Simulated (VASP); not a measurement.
# Sr2ScSbO6 (P2_1/c) in VASP: single point with PBEsol

Aim: the single point of Sr2ScSbO6 with PBEsol.

All numbers are computed with VASP 6.6.1; they aren't measurements. Logs are shortened: lines on timing, memory, paths and dates and some standing lists are left out, and cuts for length are marked.

## 1. Starting point

The structure is monoclinic, space group P2_1/c (No. 14). The conventional cell has a = 5.678 Å, b = 5.678 Å, c = 9.816 Å, α = 90.00°, β = 125.27°, γ = 90.00°. Around Sr (site symmetry 1) lie 8 O at 2.52 to 2.85 Å. Sc (site symmetry -1) is surrounded by 6 O at 2.08 Å. Around Sb (site symmetry -1) lie 6 O at 1.99 Å. Around O (site symmetry 1) lie 1 Sb at 1.99 Å and 1 Sc at 2.08 Å. O (site symmetry 1) has 1 Sb at 1.99 Å and 1 Sc at 2.08 Å as nearest neighbours. O (site symmetry 1) has 1 Sb at 1.99 Å and 1 Sc at 2.08 Å as nearest neighbours.

The cell comes from a database or a generator and needn't be the stable form of this composition.

## 2. Single point, PBEsol

INCAR reads:

```
PREC = Accurate ; ENCUT = 520
EDIFF = 1E-6 ; ISMEAR = -1
SIGMA = 0.01 ; LREAL = Auto
LASPH = True ; NELM = 60
ALGO = Normal ; ISIF = 2
LWAVE = False ; LCHARG = False
GGA = PS ; NBANDS = 170
```

KPOINTS reads:

```
Automatic mesh
0
Gamma
  1 1 1
```

POSCAR reads:

```
Sr2ScSbO6
1.0
    5.6778294734      5.6777423509     -0.0003381422
   -5.6778294734      5.6777423509      0.0003381422
   -5.6684343773      0.0000000000      8.0143042734
Sr Sc Sb O
8 4 4 24
Direct
    0.1165894269      0.3615192467      0.2501935375
    0.6165894269      0.8615192467      0.2501935375
    0.3884807533      0.6334105731      0.7501935375
    0.8884807533      0.1334105731      0.7501935375
    0.3834105731      0.1384807533      0.7498064625
    0.8834105731      0.6384807533      0.7498064625
    0.1115192467      0.8665894269      0.2498064625
    0.6115192467      0.3665894269      0.2498064625
    0.0000000000      0.5000000000      0.5000000000
    0.5000000000      0.0000000000      0.5000000000
    0.2500000000      0.7500000000      0.0000000000
    0.7500000000      0.2500000000      0.0000000000
    0.0000000000      0.0000000000      0.5000000000
    0.5000000000      0.5000000000      0.5000000000
    0.2500000000      0.2500000000      0.0000000000
    0.7500000000      0.7500000000      0.0000000000
    0.2281155249      0.9900783715      0.4675795672
    0.7281155249      0.4900783715      0.4675795672
    0.2599216285      0.0218844751      0.9675795672
    0.7599216285      0.5218844751      0.9675795672
    0.2718844751      0.5099216285      0.5324204328
    0.7718844751      0.0099216285      0.5324204328
    0.2400783715      0.4781155249      0.0324204328
    0.7400783715      0.9781155249      0.0324204328
    0.0221024462      0.2062511906      0.0326958998
    0.5221024462      0.7062511906      0.0326958998
    0.0437488094      0.2278975538      0.5326958998
    0.5437488094      0.7278975538      0.5326958998
    0.4778975538      0.2937488094      0.9673041002
    0.9778975538      0.7937488094      0.9673041002
    0.4562511906      0.2721024462      0.4673041002
    0.9562511906      0.7721024462      0.4673041002
    0.3520929065      0.6581582355      0.2557875927
    0.8520929065      0.1581582355      0.2557875927
    0.0918417645      0.3979070935      0.7557875927
    0.5918417645      0.8979070935      0.7557875927
    0.1479070935      0.8418417645      0.7442124073
    0.6479070935      0.3418417645      0.7442124073
    0.4081582355      0.1020929065      0.2442124073
    0.9081582355      0.6020929065      0.2442124073
```

Potentials or basis: VASP PAW PBE potentials, release 64 (Sr_sv, Sc_sv, Sb, O).

Run with:

```console
cat potpaw_PBE.64/Sr_sv/POTCAR potpaw_PBE.64/Sc_sv/POTCAR potpaw_PBE.64/Sb/POTCAR potpaw_PBE.64/O/POTCAR > POTCAR
mpirun -np 1 vasp_gam > vasp.out
```

OUTCAR:

```text
PREC = Accurate
   ENCUT = 520
   EDIFF = 1E-6
   ISMEAR = -1
   LREAL = Auto
   LASPH = True
   NELM = 60
   ISIF = 2
   GGA = PS

 ion  position               nearest neighbor table
   1  0.117  0.362  0.250-  40 2.52  31 2.55  23 2.55  34 2.68  17 2.74  25 2.75  27 2.84  20 2.85
                            33 3.05  39 3.17  21 3.24  30 3.26  13 3.37  12 3.37  15 3.45  10 3.46
   2  0.617  0.862  0.250-  39 2.52  32 2.55  24 2.55  33 2.68  18 2.74  26 2.75  28 2.84  19 2.85
                            34 3.05  40 3.17  22 3.24  29 3.26  14 3.37  11 3.37  16 3.45   9 3.46
   3  0.388  0.633  0.750-  37 2.52  29 2.55  21 2.55  36 2.68  20 2.74  28 2.75  26 2.84  17 2.85
                            35 3.05  38 3.17  23 3.24  32 3.26  16 3.37  10 3.37  14 3.45  12 3.46
   4  0.888  0.133  0.750-  38 2.52  30 2.55  22 2.55  35 2.68  19 2.74  27 2.75  25 2.84  18 2.85
                            36 3.05  37 3.17  24 3.24  31 3.26  15 3.37   9 3.37  13 3.45  11 3.46
   5  0.383  0.138  0.750-  36 2.52  27 2.55  19 2.55  38 2.68  21 2.74  29 2.75  31 2.84  24 2.85
                            37 3.05  35 3.17  17 3.24  26 3.26  14 3.37  12 3.37  15 3.45   9 3.46
   6  0.883  0.638  0.750-  35 2.52  28 2.55  20 2.55  37 2.68  22 2.74  30 2.75  32 2.84  23 2.85
                            38 3.05  36 3.17  18 3.24  25 3.26  13 3.37  11 3.37  16 3.45  10 3.46
   7  0.112  0.867  0.250-  33 2.52  25 2.55  17 2.55  40 2.68  24 2.74  32 2.75  30 2.84  21 2.85
                            39 3.05  34 3.17  19 3.24  28 3.26  16 3.37   9 3.37  13 3.45  12 3.46
   8  0.612  0.367  0.250-  34 2.52  26 2.55  18 2.55  39 2.68  23 2.74  31 2.75  29 2.84  22 2.85
                            40 3.05  33 3.17  20 3.24  27 3.26  15 3.37  10 3.37  14 3.45  11 3.46
   9  0.000  0.500  0.500-  18 2.08  21 2.08  35 2.08  40 2.08  27 2.08  32 2.08   4 3.37   7 3.37
[... 37 lines left out ...]
  39  0.408  0.102  0.244-  15 1.99  10 2.08   2 2.52   8 2.68   7 3.05   1 3.17
  40  0.908  0.602  0.244-  16 1.99   9 2.08   1 2.52   7 2.68   8 3.05   2 3.17

  LATTYP: Found a base centered monoclinic cell.
 ALAT       =    11.3556589669
 B/A-ratio  =     0.9999846539
 C/A-ratio  =     0.8644433804
 COS(beta)  =    -0.5774984127

  Lattice vectors:

 A1 = (   5.6778294734,  -5.6777423509,  -0.0003381422)
 A2 = (   5.6778294734,   5.6777423509,  -0.0003381422)
 A3 = (  -5.6684343773,   0.0000000000,   8.0143042734)

Analysis of symmetry for initial positions (statically):
=====================================================================
 Subroutine PRICEL returns following result:

  LATTYP: Found a simple monoclinic cell.
 ALAT       =     5.6778294835
 B/A-ratio  =     0.9999846539
 C/A-ratio  =     1.4114498615
 COS(beta)  =    -0.0011127848

  Lattice vectors:

 A1 = (  -5.6778294734,   0.0000000000,   0.0003381422)
 A2 = (   0.0000000000,  -5.6777423509,   0.0000000000)
 A3 = (   0.0093950961,   0.0000000000,   8.0139661312)

   2 primitive cells build up your supercell.

 Routine SETGRP: Setting up the symmetry group for a
 base centered monoclinic supercell.

 Subroutine GETGRP returns: Found  4 space group operations
 (whereof  2 operations were pure point group operations)
 out of a pool of  4 trial point group operations.

The static configuration has the point symmetry S_2 .
 The point group associated with its full space group is C_2h.

Analysis of symmetry for dynamics (positions and initial velocities):
=====================================================================
 Subroutine PRICEL returns following result:

  LATTYP: Found a simple monoclinic cell.
 ALAT       =     5.6778294835
 B/A-ratio  =     0.9999846539
 C/A-ratio  =     1.4114498615
 COS(beta)  =    -0.0011127848

  Lattice vectors:

 A1 = (  -5.6778294734,   0.0000000000,   0.0003381422)
 A2 = (   0.0000000000,  -5.6777423509,   0.0000000000)
 A3 = (   0.0093950961,   0.0000000000,   8.0139661312)

   2 primitive cells build up your supercell.

 Routine SETGRP: Setting up the symmetry group for a
 base centered monoclinic supercell.

 Subroutine GETGRP returns: Found  4 space group operations
 (whereof  2 operations were pure point group operations)
 out of a pool of  4 trial point group operations.

The dynamic configuration has the point symmetry S_2 .
 The point group associated with its full space group is C_2h.

 Subroutine INISYM returns: Found  4 space group operations
 (whereof  2 operations are pure point group operations),
 and found     2 'primitive' translations

----------------------------------------------------------------------------------------

                                     Primitive cell

  volume of cell :     258.3483

  direct lattice vectors                    reciprocal lattice vectors
    -5.677829473  0.000000000  0.000338142    -0.176123629  0.000000000  0.000206477
     0.000000000 -5.677742351  0.000000000     0.000000000 -0.176126344  0.000000000
     0.009395096  0.000000000  8.013966131     0.000007431  0.000000000  0.124782151

  length of vectors
     5.677829483  5.677742351  8.013971638     0.176123750  0.176126344  0.124782151

  position of ions in fractional coordinates (direct lattice)
     0.495123357  0.521891326  0.250193538
     0.995123357  0.978108674  0.750193538
     0.504876643  0.478108674  0.749806462
     0.004876643  0.021891326  0.249806462
     0.000000000  0.500000000  0.500000000
     0.500000000  0.000000000  0.000000000
[... 12 lines left out ...]
     0.438147078  0.010251142  0.744212407
     0.938147078  0.489748858  0.244212407

  ion indices of the primitive-cell ions
   primitive index   ion index
                 1           1
                 2           4
                 3           5
                 4           7
                 5           9
                 6          12
[... 12 lines left out ...]
                19          38
                20          40

----------------------------------------------------------------------------------------

 KPOINTS: Automatic mesh

Automatic generation of k-mesh.
 Grid dimensions read from file:
 generate k-points for:    1    1    1

 Generating k-lattice:

  Cartesian coordinates                     Fractional coordinates (reciprocal lattice)
     0.088065530  0.088063172  0.062287837     1.000000000 -0.000000000 -0.000000000
    -0.088065530  0.088063172 -0.062287837    -0.000000000  1.000000000  0.000000000
     0.000007431  0.000000000  0.124782151    -0.000000000  0.000000000  1.000000000

  Length of vectors
     0.139249540  0.139249540  0.124782151

  Shift w.r.t. Gamma in fractional coordinates (k-lattice)
     0.000000000  0.000000000  0.000000000

 Subroutine IBZKPT returns following result:
 ===========================================

 Found      1 irreducible k-points:

 Following reciprocal coordinates:
            Coordinates               Weight
  0.000000  0.000000  0.000000      1.000000
   k-points           NKPTS =      1   k-points in BZ     NKDIM =      1   number of bands    NBANDS=    170
   number of dos      NEDOS =    301   number of ions     NIONS =     40
   total plane-waves  NPLWV = 288000
   dimension x,y,z NGX =    60 NGY =   60 NGZ =   80
   dimension x,y,z NGXF=   120 NGYF=  120 NGZF=  160
   ions per type =               8   4   4  24
   NGX,Y,Z   is equivalent  to a cutoff of  12.42, 12.42, 13.55 a.u.
   NGXF,Y,Z  is equivalent  to a cutoff of  24.84, 24.84, 27.10 a.u.
 SYSTEM =  unknown system
   PREC   = accura    normal or accurate (medium, high low for compatibility)
   ISTART =      0    job   : 0-new  1-cont  2-samecut
   ICHARG =      2    charge: 1-file 2-atom 10-const
   ISPIN  =      1    spin polarized calculation?
   LNONCOLLINEAR =      F non collinear calculations
   LSORBIT =      F    spin-orbit coupling
   LASPH  =      T    aspherical Exc in radial PAW
   ENCUT  =  520.0 eV  38.22 Ry    6.18 a.u.  14.93 14.93 18.25*2*pi/ulx,y,z
   NELM   =     60;   NELMIN=  2; NELMDL= -5     # of ELM steps
   EDIFF  = 0.1E-05   stopping-criterion for ELM
   LREAL  =      T    real-space projection
   EDIFFG = 0.1E-04   stopping-criterion for IOM
   NSW    =      0    number of steps for IOM
   IBRION =     -1    ionic relax: 0-MD 1-quasi-New 2-CG
   NFREE  =      0    steps in history (QN), initial steepest desc. (CG)
   ISIF   =      2    stress and relaxation
   ISYM   =      2    0-nonsym 1-usesym 2-fastsym
   POTIM  = 0.5000    time-step for ionic-motion
   TEBEG  =    0.0;   TEEND  =   0.0 temperature during run
   PSTRESS=    0.0 pullay stress
   NELECT =     288.0000    total number of electrons
   NUPDOWN=      -1.0000    fix difference up-down
   EMIN   =  10.00;   EMAX   =-10.00  energy-range for DOS
   EFERMI =   0.00;   METHOD = LEGACY
   ISMEAR =    -1;   SIGMA  =   0.01  broadening in eV -4-tet -1-fermi 0-gaus
   EFERMI_NEDOS =   21; number of points for ismear=-14 and -15
   IALGO  =     38    algorithm
   IMIX   =      4    mixing-type and parameters
     AMIX     =   0.40;   BMIX     =  1.00
     AMIX_MAG =   1.60;   BMIX_MAG =  1.00
  volume/ion in A,a.u.               =      12.92        87.17
  Fermi-wavevector in a.u.,A,eV,Ry     =   1.347288  2.546005 24.697094  1.815185
  Thomas-Fermi vector in A             =   2.475051
   LORBIT       =      0    0 simple, 1 ext, 2 COOP (PROOUT), +10 PAW based schemes
   GGA     = PS    functional components
   LHFCALC =     F    Hartree Fock is set to
   AEXX    =    0.0000 exact exchange contribution
   IVDW    =     0    specifies the selected vdW correction
   LEPSILON=     F    determine dielectric tensor
   LRPA    =     F    only Hartree local field effects (RPA)
 non-spin polarized calculation
  energy-cutoff  :      520.00
  volume of cell :      516.70
 maximum number of plane-waves:      6931
 NGX is ok and might be reduce to    60
   NGX = 29   NGY = 29   NGZ = 37

 number of electron     288.0000016 magnetization

 Free energy of the ion-electron system (eV)
  ---------------------------------------------------
  ext. energy  EPLUGINS =         0.00000000
  ---------------------------------------------------
  free energy    TOTEN  =      -295.72294446 eV

  energy without entropy =     -295.72294446  energy(sigma->0) =     -295.72294446

 E-fermi :   3.6439     XC(G=0): -11.1667

 val. band max:        3.3456542939   @ k =   0.0000   0.0000   0.0000
 cond. band min:       7.1487637328   @ k =   0.0000   0.0000   0.0000
 fundamental gap:      3.8031094389
 Fermi energy:         3.6439143184

 k-point     1 :       0.0000    0.0000    0.0000
  band No.  band energies     occupation
      1     -43.3705      2.00000
      2     -43.3704      2.00000
      3     -43.3704      2.00000
      4     -43.3704      2.00000
      5     -28.7395      2.00000
      6     -28.7227      2.00000
[... 148 lines left out ...]
    155       8.8815      0.00000
    156       8.8815      0.00000
 [bands above 156 left out]

------------------------ aborting loop because EDIFF is reached ----------------------------------------

  FORCE on cell =-STRESS in cart. coord.  units (eV):
  Direction    XX          YY          ZZ          XY          YZ          ZX
  --------------------------------------------------------------------------------------
  -------------------------------------------------------------------------------------
  Total        2.3771541      1.9611611      1.0249902      0.0000000      0.0000000     -0.8778805
  in kB        7.3711012      6.0811862      3.1782990      0.0000000      0.0000000     -2.7221400
  external PRESSURE =       5.5435288 kB  Pullay stress =       0.0000000 kB

 VOLUME and BASIS-vectors are now :
 -----------------------------------------------------------------------------
  energy-cutoff  :      520.00
  volume of cell :      516.70
      direct lattice vectors                 reciprocal lattice vectors
     5.677829473  5.677742351 -0.000338142     0.088065530  0.088063172  0.062287837
    -5.677829473  5.677742351  0.000338142    -0.088065530  0.088063172 -0.062287837
    -5.668434377  0.000000000  8.014304273     0.000007431  0.000000000  0.124782151

 POSITION                                       TOTAL-FORCE (eV/Angst)
 -----------------------------------------------------------------------------------
     -2.80888      2.71458      2.00521         0.047596     -0.023303     -0.004991
     -2.80888      8.39232      2.00521         0.047596     -0.023303     -0.004991
     -5.64309      5.80204      6.01236         0.047596      0.023303     -0.004991
      0.03474      5.80204      6.01202         0.047596      0.023303     -0.004991
     -2.85956      2.96316      6.00909        -0.047596      0.023303      0.004991
     -2.85956      8.64091      6.00909        -0.047596      0.023303      0.004991
[... 32 lines left out ...]
      0.35348      2.89707      1.95709         0.023364      0.009033     -0.208899
      0.35348      8.57482      1.95709         0.023364      0.009033     -0.208899
 -----------------------------------------------------------------------------------
    total drift:                                0.000000     -0.000000     -0.000000

  FREE ENERGIE OF THE ION-ELECTRON SYSTEM (eV)
  ---------------------------------------------------
  free  energy   TOTEN  =      -295.7229444553 eV

  energy  without entropy=     -295.7229444553  energy(sigma->0) =     -295.72294446
```

Wall time 2.4 min (1 thread of AMD EPYC 9R14 (Zen 4), shared host); peak memory 0.58 GiB.

What came out:

- Free energy: -295.7229 eV
- Pressure: 0.6 GPa
- Largest force: 0.210 eV/Å
- Band gap on the k mesh: 3.80 eV

Forces on the atoms (eV/Å):
```
Sr   0.048 -0.023 -0.005
Sr   0.048 -0.023 -0.005
Sr   0.048  0.023 -0.005
Sr   0.048  0.023 -0.005
Sr  -0.048  0.023  0.005
Sr  -0.048  0.023  0.005
Sr  -0.048 -0.023  0.005
Sr  -0.048 -0.023  0.005
Sc   0.000  0.000  0.000
Sc   0.000  0.000  0.000
Sc   0.000  0.000  0.000
Sc   0.000  0.000  0.000
Sb   0.000  0.000  0.000
Sb   0.000  0.000  0.000
Sb   0.000  0.000  0.000
Sb   0.000  0.000  0.000
O   -0.002 -0.040 -0.014
O   -0.002 -0.040 -0.014
O   -0.002  0.040 -0.014
O   -0.002  0.040 -0.014
O    0.002  0.040  0.014
O    0.002  0.040  0.014
O    0.002 -0.040  0.014
O    0.002 -0.040  0.014
O    0.046  0.036  0.016
O    0.046  0.036  0.016
O    0.046 -0.036  0.016
O    0.046 -0.036  0.016
O   -0.046 -0.036 -0.016
O   -0.046 -0.036 -0.016
O   -0.046  0.036 -0.016
O   -0.046  0.036 -0.016
O   -0.023  0.009  0.209
O   -0.023  0.009  0.209
O   -0.023 -0.009  0.209
O   -0.023 -0.009  0.209
O    0.023 -0.009 -0.209
O    0.023 -0.009 -0.209
O    0.023  0.009 -0.209
O    0.023  0.009 -0.209
```

Caveat: the k mesh is coarse (spacing up to 0.87 Å⁻¹), so the values aren't converged; the PAW data sets were made with another functional, which shifts forces and pressure a little; spin-orbit coupling is left out, which moves the levels of the heavy elements; an odd mesh through Γ misses points on the zone boundary, where band edges often lie.
